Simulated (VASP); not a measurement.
# K (Im-3m) in VASP: further runs

Runs on K. Level: r2SCAN+rVV10. Tasks: single point, relaxation of cell and atoms.

Everything below comes from runs of VASP 6.6.1. Logs are shortened: lines on timing, memory, paths and dates and some standing lists are left out, and cuts for length are marked.

**1. The cell of the first run**

The structure is cubic, space group Im-3m (No. 229). Conventional cell: a = 5.303 Å, b = 5.303 Å, c = 5.303 Å, α = 90.00°, β = 90.00°, γ = 90.00°.

**2. Single point, r2SCAN+rVV10**

POSCAR

```
K
1.0
   -2.6516597607      2.6516597607      2.6516597607
    2.6516597607     -2.6516597607      2.6516597607
    2.6516597607      2.6516597607     -2.6516597607
K
1
Direct
    0.0000000000      0.0000000000      0.0000000000
```

INCAR.step1

```
SYSTEM = K
PREC = Accurate
ENCUT = 520
ISMEAR = 0
SIGMA = 0.1
LREAL = .FALSE.
LASPH = .TRUE.
NELM = 100
NBANDS = 10
GGA = PE
ALGO = Normal
EDIFF = 1E-4
LWAVE = .TRUE.
LCHARG = .FALSE.
```

INCAR.step2

```
SYSTEM = K
PREC = Accurate
ENCUT = 520
EDIFF = 1E-7
ISMEAR = 0
SIGMA = 0.1
LREAL = .FALSE.
LASPH = .TRUE.
NELM = 100
ALGO = Normal
ISIF = 2
LWAVE = .FALSE.
LCHARG = .FALSE.
METAGGA = R2SCAN
LMIXTAU = .TRUE.
LUSE_VDW = .TRUE.
IVDW_NL = 2
BPARAM = 11.95
CPARAM = 0.0093
NBANDS = 10
ISTART = 1
```

KPOINTS

```
Automatic mesh
0
G
  10 10 10
  0 0 0
```

Potentials or basis: VASP PAW PBE potentials, release 64 (K_sv).

Run with:

```bash
> cat potpaw_PBE.64/K_sv/POTCAR > POTCAR
> cp INCAR.step1 INCAR
> mpirun -np 1 vasp_std > vasp.out
> cp INCAR.step2 INCAR
> mpirun -np 1 vasp_std > vasp.out
```

OUTCAR:

```text
SYSTEM = K
   PREC = Accurate
   ENCUT = 520
   EDIFF = 1E-7
   ISMEAR = 0
   LREAL = .FALSE.
   LASPH = .TRUE.
   NELM = 100
   ISIF = 2
   METAGGA = R2SCAN
   IVDW_NL = 2
   BPARAM = 11.95
   ISTART = 1

 ion  position               nearest neighbor table
   1  0.000  0.000  0.000-

  LATTYP: Found a body centered cubic cell.
 ALAT       =     5.3033195214

  Lattice vectors:

 A1 = (  -2.6516597607,   2.6516597607,   2.6516597607)
 A2 = (   2.6516597607,  -2.6516597607,   2.6516597607)
 A3 = (   2.6516597607,   2.6516597607,  -2.6516597607)

Analysis of symmetry for initial positions (statically):
=====================================================================
 Subroutine PRICEL returns:
 Original cell was already a primitive cell.

 Routine SETGRP: Setting up the symmetry group for a
 body centered cubic supercell.

 Subroutine GETGRP returns: Found 48 space group operations
 (whereof 48 operations were pure point group operations)
 out of a pool of 48 trial point group operations.

The static configuration has the point symmetry O_h .

Analysis of symmetry for dynamics (positions and initial velocities):
=====================================================================
 Subroutine PRICEL returns:
 Original cell was already a primitive cell.

 Routine SETGRP: Setting up the symmetry group for a
 body centered cubic supercell.

 Subroutine GETGRP returns: Found 48 space group operations
 (whereof 48 operations were pure point group operations)
 out of a pool of 48 trial point group operations.

The dynamic configuration has the point symmetry O_h .

 Subroutine INISYM returns: Found 48 space group operations
 (whereof 48 operations are pure point group operations),
 and found     1 'primitive' translations

----------------------------------------------------------------------------------------

                                     Primitive cell

  volume of cell :      74.5785

  direct lattice vectors                    reciprocal lattice vectors
    -2.651659761  2.651659761  2.651659761     0.000000000  0.188561145  0.188561145
     2.651659761 -2.651659761  2.651659761     0.188561145  0.000000000  0.188561145
     2.651659761  2.651659761 -2.651659761     0.188561145  0.188561145  0.000000000

  length of vectors
     4.592809430  4.592809430  4.592809430     0.266665728  0.266665728  0.266665728

[... 82 lines left out ...]
   IBRION =     -1    ionic relax: 0-MD 1-quasi-New 2-CG
   NFREE  =      0    steps in history (QN), initial steepest desc. (CG)
   ISIF   =      2    stress and relaxation
   ISYM   =      2    0-nonsym 1-usesym 2-fastsym
   POTIM  = 0.5000    time-step for ionic-motion
   TEBEG  =    0.0;   TEEND  =   0.0 temperature during run
   PSTRESS=    0.0 pullay stress
   NELECT =       9.0000    total number of electrons
   NUPDOWN=      -1.0000    fix difference up-down
   EMIN   =  10.00;   EMAX   =-10.00  energy-range for DOS
   EFERMI =   0.00;   METHOD = LEGACY
   ISMEAR =     0;   SIGMA  =   0.10  broadening in eV -4-tet -1-fermi 0-gaus
   EFERMI_NEDOS =   21; number of points for ismear=-14 and -15
   IALGO  =     38    algorithm
   IMIX   =      4    mixing-type and parameters
     AMIX     =   0.40;   BMIX     =  1.00
     AMIX_MAG =   1.60;   BMIX_MAG =  1.00
  volume/ion in A,a.u.               =      74.58       503.28
  Fermi-wavevector in a.u.,A,eV,Ry     =   0.809005  1.528798  8.904865  0.654489
  Thomas-Fermi vector in A             =   1.917916
   LORBIT       =      0    0 simple, 1 ext, 2 COOP (PROOUT), +10 PAW based schemes
   METAGGA = R2SCAN    functional components
   LHFCALC =     F    Hartree Fock is set to
   AEXX    =    0.0000 exact exchange contribution
   IVDW_NL    =     2    kernel type
   BPARAM     =11.9500
   IVDW    =     0    specifies the selected vdW correction
   LEPSILON=     F    determine dielectric tensor
   LRPA    =     F    only Hartree local field effects (RPA)
 non-spin polarized calculation
 Gauss-broadening in eV      SIGMA  =   0.10
  energy-cutoff  :      520.00
  volume of cell :       74.58
 maximum number of plane-waves:      2022
 NGX is ok and might be reduce to    36
   NGX = 17   NGY = 17   NGZ = 17

 number of electron       9.0000001 magnetization

 Free energy of the ion-electron system (eV)
  ---------------------------------------------------
  ext. energy  EPLUGINS =         0.00000000
  ---------------------------------------------------
  free energy    TOTEN  =        -5.70530656 eV

  energy without entropy =       -5.70019607  energy(sigma->0) =       -5.70275131

 E-fermi :  -0.1274     XC(G=0):  -5.8918

 val. band max:       -0.1339424047   @ k =   0.3000   0.2000   0.0000
 cond. band min:      -0.0366568055   @ k =  -0.4000   0.4000   0.2000
 fundamental gap:      0.0972855992
 Fermi energy:        -0.1273619183

 k-point     1 :       0.0000    0.0000    0.0000
  band No.  band energies     occupation
      1     -33.7303      2.00000
      2     -16.4037      2.00000
      3     -16.4037      2.00000
      4     -16.4037      2.00000
      5      -2.4027      2.00000
      6       4.6379      0.00000
      7       4.6379      0.00000
      8       4.6379      0.00000
      9       5.5958      0.00000
     10       5.5958      0.00000
[... 287 lines left out ...]
 k-point    24 :      -0.3000    0.3000    0.1000
  band No.  band energies     occupation
      1     -33.7274      2.00000
      2     -16.4466      2.00000
      3     -16.4204      2.00000
      4     -16.4086      2.00000
      5      -1.1526      2.00000
      6       2.6116      0.00000
      7       3.7066      0.00000
      8       4.6550      0.00000
      9       5.5460      0.00000
     10       6.0171      0.00000

 [... further k-points ...]

------------------------ aborting loop because EDIFF is reached ----------------------------------------

  FORCE on cell =-STRESS in cart. coord.  units (eV):
  Direction    XX          YY          ZZ          XY          YZ          ZX
  --------------------------------------------------------------------------------------
  -------------------------------------------------------------------------------------
  Total       -0.0068348     -0.0068348     -0.0068348     -0.0000000     -0.0000000     -0.0000000
  in kB       -0.1468319     -0.1468319     -0.1468319     -0.0000000     -0.0000000     -0.0000000
  external PRESSURE =      -0.1468319 kB  Pullay stress =       0.0000000 kB

 VOLUME and BASIS-vectors are now :
 -----------------------------------------------------------------------------
  energy-cutoff  :      520.00
  volume of cell :       74.58
      direct lattice vectors                 reciprocal lattice vectors
    -2.651659761  2.651659761  2.651659761     0.000000000  0.188561145  0.188561145
     2.651659761 -2.651659761  2.651659761     0.188561145  0.000000000  0.188561145
     2.651659761  2.651659761 -2.651659761     0.188561145  0.188561145  0.000000000

 POSITION                                       TOTAL-FORCE (eV/Angst)
 -----------------------------------------------------------------------------------
      0.00000      0.00000      0.00000         0.000000      0.000000      0.000000
 -----------------------------------------------------------------------------------
    total drift:                               -0.000000      0.000000      0.000000

  FREE ENERGIE OF THE ION-ELECTRON SYSTEM (eV)
  ---------------------------------------------------
  free  energy   TOTEN  =        -5.7053065604 eV

  energy  without entropy=       -5.7001960691  energy(sigma->0) =       -5.70275131
```

OUTCAR.step1:

```text
SYSTEM = K
   PREC = Accurate
   ENCUT = 520
   ISMEAR = 0
   LREAL = .FALSE.
   LASPH = .TRUE.
[... 529 lines left out ...]
 POSITION                                       TOTAL-FORCE (eV/Angst)
 -----------------------------------------------------------------------------------
      0.00000      0.00000      0.00000         0.000000     -0.000000     -0.000000
 -----------------------------------------------------------------------------------
    total drift:                               -0.000000      0.000000      0.000000

  FREE ENERGIE OF THE ION-ELECTRON SYSTEM (eV)
  ---------------------------------------------------
  free  energy   TOTEN  =        -1.0467369497 eV

  energy  without entropy=       -1.0414337247  energy(sigma->0) =       -1.04408534
```

Run time: 96 s. Hardware: 1 thread of Intel Xeon 6975P-C (Granite Rapids), shared host; peak memory 0.4 GiB.

Results:

```
Free energy            : -5.7053 eV
Pressure               : 0.0 GPa
Band gap on the k mesh : zero (an odd number of electrons rules out a gap without spin polarisation)
```

Caveat: the PAW data sets were made with another functional, which shifts forces and pressure a little.

**3. Relaxation of cell and atoms, r2SCAN+rVV10**

This run uses another cell than the first one, of 71.32 Å³/atom.

POSCAR

```
K
1.0
   -2.6125000000      2.6125000000      2.6125000000
    2.6125000000     -2.6125000000      2.6125000000
    2.6125000000      2.6125000000     -2.6125000000
K
1
Direct
    0.0000000000      0.0000000000      0.0000000000
```

INCAR.step1

```
SYSTEM = K
PREC = Accurate
ENCUT = 600
ISMEAR = 0
SIGMA = 0.1
LREAL = .False.
LASPH = .True.
NELM = 100
GGA = PE
ALGO = Normal
EDIFF = 1E-4
LWAVE = .True.
LCHARG = .False.
```

INCAR.step2

```
SYSTEM = K
PREC = Accurate
ENCUT = 600
EDIFF = 1E-6
ISMEAR = 0
SIGMA = 0.1
LREAL = .False.
LASPH = .True.
NELM = 100
ALGO = Normal
ISIF = 3
LWAVE = .False.
LCHARG = .False.
METAGGA = R2SCAN
LMIXTAU = .True.
LUSE_VDW = .True.
IVDW_NL = 2
BPARAM = 11.95
CPARAM = 0.0093
IBRION = 2
NSW = 80
EDIFFG = -0.005
ISTART = 1
```

KPOINTS

```
Automatic mesh
0
Gamma
  10 10 10
  0 0 0
```

Potentials or basis: VASP PAW PBE potentials, release 64 (K_sv).

Run with:

```bash
> cat potpaw_PBE.64/K_sv/POTCAR > POTCAR
> cp INCAR.step1 INCAR
> mpirun -np 1 vasp_std > vasp.out
> cp INCAR.step2 INCAR
> mpirun -np 1 vasp_std > vasp.out
```

OUTCAR:

```text
SYSTEM = K
   PREC = Accurate
   ENCUT = 600
   EDIFF = 1E-6
   ISMEAR = 0
   LREAL = .False.
   LASPH = .True.
   NELM = 100
   ISIF = 3
   METAGGA = R2SCAN
   IVDW_NL = 2
   BPARAM = 11.95
   IBRION = 2
   NSW = 80
   EDIFFG = -0.005
   ISTART = 1

 ion  position               nearest neighbor table
   1  0.000  0.000  0.000-

  LATTYP: Found a body centered cubic cell.
 ALAT       =     5.2250000000

  Lattice vectors:

 A1 = (  -2.6125000000,   2.6125000000,   2.6125000000)
 A2 = (   2.6125000000,  -2.6125000000,   2.6125000000)
 A3 = (   2.6125000000,   2.6125000000,  -2.6125000000)

Analysis of symmetry for initial positions (statically):
[... 256 lines left out ...]
 val. band max:       -0.1376820707   @ k =   0.3000   0.2000   0.0000
 cond. band min:      -0.0402771981   @ k =  -0.4000   0.4000   0.2000
 fundamental gap:      0.0974048725
 Fermi energy:        -0.1310072652

 k-point     1 :       0.0000    0.0000    0.0000
  band No.  band energies     occupation
      1     -33.7351      2.00000
      2     -16.4090      2.00000
      3     -16.4090      2.00000
      4     -16.4090      2.00000
      5      -2.4031      2.00000
      6       4.6289      0.00000
      7       4.6289      0.00000
      8       4.6289      0.00000
[... 243 lines left out ...]
 k-point    24 :      -0.3000    0.3000    0.1000
  band No.  band energies     occupation
      1     -33.7322      2.00000
      2     -16.4517      2.00000
      3     -16.4257      2.00000
      4     -16.4140      2.00000
      5      -1.1550      2.00000
      6       2.6058      0.00000
      7       3.6986      0.00000
      8       4.6466      0.00000

 [... further k-points ...]

------------------------ aborting loop because EDIFF is reached ----------------------------------------

  FORCE on cell =-STRESS in cart. coord.  units (eV):
  Direction    XX          YY          ZZ          XY          YZ          ZX
  --------------------------------------------------------------------------------------
  -------------------------------------------------------------------------------------
  Total        0.0043813      0.0043813      0.0043813      0.0000000     -0.0000000      0.0000000
  in kB        0.0939394      0.0939394      0.0939394      0.0000000     -0.0000000      0.0000000
  external PRESSURE =       0.0939394 kB  Pullay stress =       0.0000000 kB
[... 16 lines left out ...]
  FREE ENERGIE OF THE ION-ELECTRON SYSTEM (eV)
  ---------------------------------------------------
  free  energy   TOTEN  =        -5.7062576890 eV

  energy  without entropy=       -5.7011457675  energy(sigma->0) =       -5.70370173

 reached required accuracy - stopping structural energy minimisation
```

It took 4.8 min on 1 thread of Intel Xeon 6975P-C (Granite Rapids), shared host; peak memory 0.41 GiB.

Results:

```
Free energy                           : -5.7063 eV
Relaxed volume                        : 74.72 Å³/atom
Relaxed cell                          : a = 4.596 Å, b = 4.596 Å, c = 4.596 Å, α = 109.47°, β = 109.47°, γ = 109.47°
Space group after relaxing (to 0.1 Å) : Im-3m (No. 229)
Energy gained by relaxing             : 1.9 meV/atom
Ionic steps                           : 3
Pressure after relaxing               : 0.0 GPa
Band gap on the k mesh                : zero (an odd number of electrons rules out a gap without spin polarisation)
```

The path:
| step | energy change (eV) | largest force (eV/Å) | pressure (GPa) | volume (Å³) |
| --- | --- | --- | --- | --- |
| 1 | 0.0000 | 0.0000 | 0.18 | 71.32 |
| 2 | -0.0008 | 0.0000 | 0.14 | 72.17 |
| 3 | -0.0019 | 0.0000 | 0.01 | 74.72 |

Final structure:
```
K
1.0
    -2.65339    2.65339    2.65339
     2.65339   -2.65339    2.65339
     2.65339    2.65339   -2.65339
K
1
Direct
  0.00000 0.00000 0.00000
```

Caveat: the PAW data sets were made with another functional, which shifts forces and pressure a little.

The gap in the log of VASP goes by the Fermi energy; the results here count the filled bands.